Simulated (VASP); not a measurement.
A run of VASP 6.6.1 is set up as follows.

INCAR

```
SYSTEM = MnCrAs
PREC = Accurate
ENCUT = 520
EDIFF = 1E-6
ISMEAR = -1
SIGMA = 0.05
LREAL = .False.
LASPH = .True.
NELM = 100
ALGO = Normal
ISIF = 2
LWAVE = .False.
LCHARG = .False.
ISPIN = 2
MAGMOM = 0 0 4 4 3 3
LORBIT = 11
LMAXMIX = 4
GGA = PE
NBANDS = 43
```

File KPOINTS:

```
Automatic mesh
0
Gamma
  8 8 5
  0 0 0
```

File POSCAR:

```
MnCrAs
1.0
    3.5779930000      0.0000000000      0.0000000000
    0.0000000000      3.5779930000      0.0000000000
    0.0000000000      0.0000000000      6.1262650000
As Mn Cr
2 2 2
Direct
    0.5000000000      0.0000000000      0.7280640000
    0.0000000000      0.5000000000      0.2719360000
    0.5000000000      0.5000000000      0.0000000000
    0.0000000000      0.0000000000      0.0000000000
    0.5000000000      0.0000000000      0.3347100000
    0.0000000000      0.5000000000      0.6652900000
```

File KPOINTS_OPT:

```
path GXMGZRAZ,XR,MA
20
line-mode
reciprocal
 0.0000000000  0.0000000000  0.0000000000  G
 0.0000000000  0.5000000000  0.0000000000  X

 0.0000000000  0.5000000000  0.0000000000  X
 0.5000000000  0.5000000000  0.0000000000  M

 0.5000000000  0.5000000000  0.0000000000  M
 0.0000000000  0.0000000000  0.0000000000  G

 0.0000000000  0.0000000000  0.0000000000  G
 0.0000000000  0.0000000000  0.5000000000  Z

 0.0000000000  0.0000000000  0.5000000000  Z
 0.0000000000  0.5000000000  0.5000000000  R

 0.0000000000  0.5000000000  0.5000000000  R
 0.5000000000  0.5000000000  0.5000000000  A

 0.5000000000  0.5000000000  0.5000000000  A
 0.0000000000  0.0000000000  0.5000000000  Z

 0.0000000000  0.5000000000  0.0000000000  X
 0.0000000000  0.5000000000  0.5000000000  R

 0.5000000000  0.5000000000  0.0000000000  M
 0.5000000000  0.5000000000  0.5000000000  A
```

Potentials or basis: VASP PAW PBE potentials, release 64 (As, Mn_pv, Cr_pv).

Command:

```bash
$ cat potpaw_PBE.64/As/POTCAR potpaw_PBE.64/Mn_pv/POTCAR potpaw_PBE.64/Cr_pv/POTCAR > POTCAR
$ mpirun -np 1 vasp_std > vasp.out
```

Question: Predict the site moments.

Answer: As -0.07; Mn +1.61; Cr +1.33 μB.

Question: What does it give for the pressure?

Answer: 1.0 GPa.

Forces on the atoms (eV/Å):
```
As   0.000  0.000  0.025
As   0.000  0.000 -0.025
Mn   0.000  0.000  0.000
Mn   0.000  0.000  0.000
Cr   0.000  0.000  0.245
Cr   0.000  0.000 -0.245
```

Caveat: only a ferromagnetic start was run, and an antiferromagnetic order may lie lower in energy.

Cost: the PBE band structure behind this (6 atoms in its input) took 19 min (wall time) on one MPI rank of Intel Xeon Platinum 8259CL (Skylake/Cascade Lake). The host was shared, so the time is rough.
